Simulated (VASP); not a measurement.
# Settings for AlNi: band structure

AlNi, Pm-3m (no. 221), 2 atoms in the cell. RPBE; PAW potentials Ni, Al (PBE set). VASP 6.6.1.

Wanted: band energies at the path's corners within 0.02 eV.

What the run is for: bands; Accuracy asked: standard; Route: KPOINTS_OPT.

Band energies at the path's corners: counted from the Fermi level of the mesh, whose own shifts they hold.

POSCAR:
```
AlNi
1.0
    2.8810000000      0.0000000000      0.0000000000
    0.0000000000      2.8810000000      0.0000000000
    0.0000000000      0.0000000000      2.8810000000
Ni Al
1 1
Direct
    0.5000000000      0.5000000000      0.5000000000
    0.0000000000      0.0000000000      0.0000000000
```

The series start from Plane-wave cutoff (eV): 310; Smearing width (eV): 0.07; k-point mesh: 10 × 10 × 10; Electronic threshold (eV): 1e-6; Precision mode (PREC): Accurate; Bands in all (NBANDS): 24; Aspherical gradient terms in the spheres (LASPH): yes; Highest l that the mixer handles (LMAXMIX): 4. Each series keeps the choices made before it, and each single choice may use up half of a tolerance.

## Plane-wave cutoff (eV)

| Plane-wave cutoff (eV) | Band energies at the path's corners, largest deviation (eV) | Time (s) |
|---|---|---|
| 220 | 0.104 | 19 |
| 270 | 0.042 | 32 |
| 310 | 0.021 | 39 |
| 350 | 0.004 | 42 |
| 430 | 0.001 | 51 |
| 540 (reference) | 0.000 | 77 |

Chosen: 350, the loosest value from which every tighter one stays within half of the tolerance.

## Smearing width (eV)

| Smearing width (eV) | Band energies at the path's corners, largest deviation (eV) | Time (s) |
|---|---|---|
| 0.3 | 0.004 | 40 |
| 0.2 | 0.014 | 40 |
| 0.15 | 0.016 | 40 |
| 0.1 | 0.010 | 40 |
| 0.07 | 0.002 | 42 |
| 0.04 (reference) | 0.000 | 40 |

Chosen: 0.1.

These runs use the 10 × 10 × 10 mesh.

## k-point mesh

| k-point mesh | Band energies at the path's corners, largest deviation (eV) | Time (s) |
|---|---|---|
| 4 × 4 × 4 | 0.363 | 22 |
| 5 × 5 × 5 | 0.224 | 22 |
| 7 × 7 × 7 | 0.151 | 25 |
| 8 × 8 × 8 | 0.091 | 31 |
| 10 × 10 × 10 | 0.006 | 40 |
| 13 × 13 × 13 | 0.039 | 52 |
| 15 × 15 × 15 (reference) | 0.000 | 66 |

Chosen: 15 × 15 × 15; the next looser run is off by more than half of the tolerance, so convergence isn't shown beyond this value.

## Electronic threshold (eV)

| Electronic threshold (eV) | Band energies at the path's corners, largest deviation (eV) | Time (s) |
|---|---|---|
| 0.001 | 0.033 | 47 |
| 0.0001 | 0.001 | 57 |
| 1e-5 | 0.001 | 71 |
| 1e-6 | 0.000 | 66 |
| 1e-7 (reference) | 0.000 | 86 |

Chosen: 0.0001.

## Precision mode (PREC)

| Precision mode (PREC) | Band energies at the path's corners, largest deviation (eV) | Time (s) |
|---|---|---|
| SingleN | 0.004 | 41 |
| Normal | 0.000 | 40 |
| Accurate (reference) | 0.000 | 57 |

Chosen: SingleN.

## Bands in all (NBANDS)

| Bands in all (NBANDS) | Band energies at the path's corners, largest deviation (eV) | Time (s) |
|---|---|---|
| 14 | 0.001 | 22 |
| 15 | 0.001 | 24 |
| 16 | 0.001 | 25 |
| 18 | 0.001 | 27 |
| 24 | 0.001 | 41 |
| 34 (reference) | 0.000 | 56 |

Chosen: 14.

## Aspherical gradient terms in the spheres (LASPH)

| Aspherical gradient terms in the spheres (LASPH) | Band energies at the path's corners, largest deviation (eV) | Time (s) |
|---|---|---|
| no | 0.001 | 20 |
| yes (reference) | 0.000 | 22 |

Chosen: no.

## Highest l that the mixer handles (LMAXMIX)

| Highest l that the mixer handles (LMAXMIX) | Band energies at the path's corners, largest deviation (eV) | Time (s) |
|---|---|---|
| 2 | 0.001 | 19 |
| 4 | 0.000 | 20 |
| 6 (reference) | 0.000 | 20 |

Chosen: 2.

## All choices together

| Input | Band energies at the path's corners, largest deviation (eV) | Time (s) |
|---|---|---|
| the program's defaults (naive) | 0.196 | 5.0 |
| chosen settings | 0.003 | 19 |
| reference settings throughout | 0.000 | 225 |

The chosen settings stay within the tolerance of the reference run, but the reference itself isn't shown to be converged in: k-point mesh.

## The input

INCAR:
```
  GGA = RP
  ISPIN = 2
  MAGMOM = 1 0
  LORBIT = 11
  ISMEAR = 0
  SIGMA = 0.1
  LWAVE = F
  LCHARG = F
  NBANDS = 14
  PREC = SingleN
  LASPH = F
  LREAL = F
  ALGO = Normal
  EDIFF = 1E-4
  NELM = 200
  GGA_COMPAT = F
  ENCUT = 350
  LMAXMIX = 2
```

KPOINTS:
```
Automatic mesh
0
Gamma
  15 15 15
  0 0 0
```

KPOINTS_OPT:
```
path GXMGRX,MR
12
line-mode
reciprocal
 0.0000000000  0.0000000000  0.0000000000  G
 0.0000000000  0.5000000000  0.0000000000  X

 0.0000000000  0.5000000000  0.0000000000  X
 0.5000000000  0.5000000000  0.0000000000  M

 0.5000000000  0.5000000000  0.0000000000  M
 0.0000000000  0.0000000000  0.0000000000  G

 0.0000000000  0.0000000000  0.0000000000  G
 0.5000000000  0.5000000000  0.5000000000  R

 0.5000000000  0.5000000000  0.5000000000  R
 0.0000000000  0.5000000000  0.0000000000  X

 0.5000000000  0.5000000000  0.0000000000  M
 0.5000000000  0.5000000000  0.5000000000  R
```

Commands:
```
cat potpaw_PBE.64/Ni/POTCAR potpaw_PBE.64/Al/POTCAR > POTCAR
mpirun -np 1 vasp_std > vasp.out
```

The chosen input took VASP 6.6.1 19 s on 1 core (AMD EPYC 7R43 (Zen 3)), a shared host.

## An input that fails: fixed density asked without a density file (and a path of k points in place of the mesh)

VASP's message: ERROR: charge density could not be read from file CHGCAR for ICHARG>10.

Changes against the starting input:
```
- NELM = 200
+ NELM = 100
+ ICHARG = 11
```
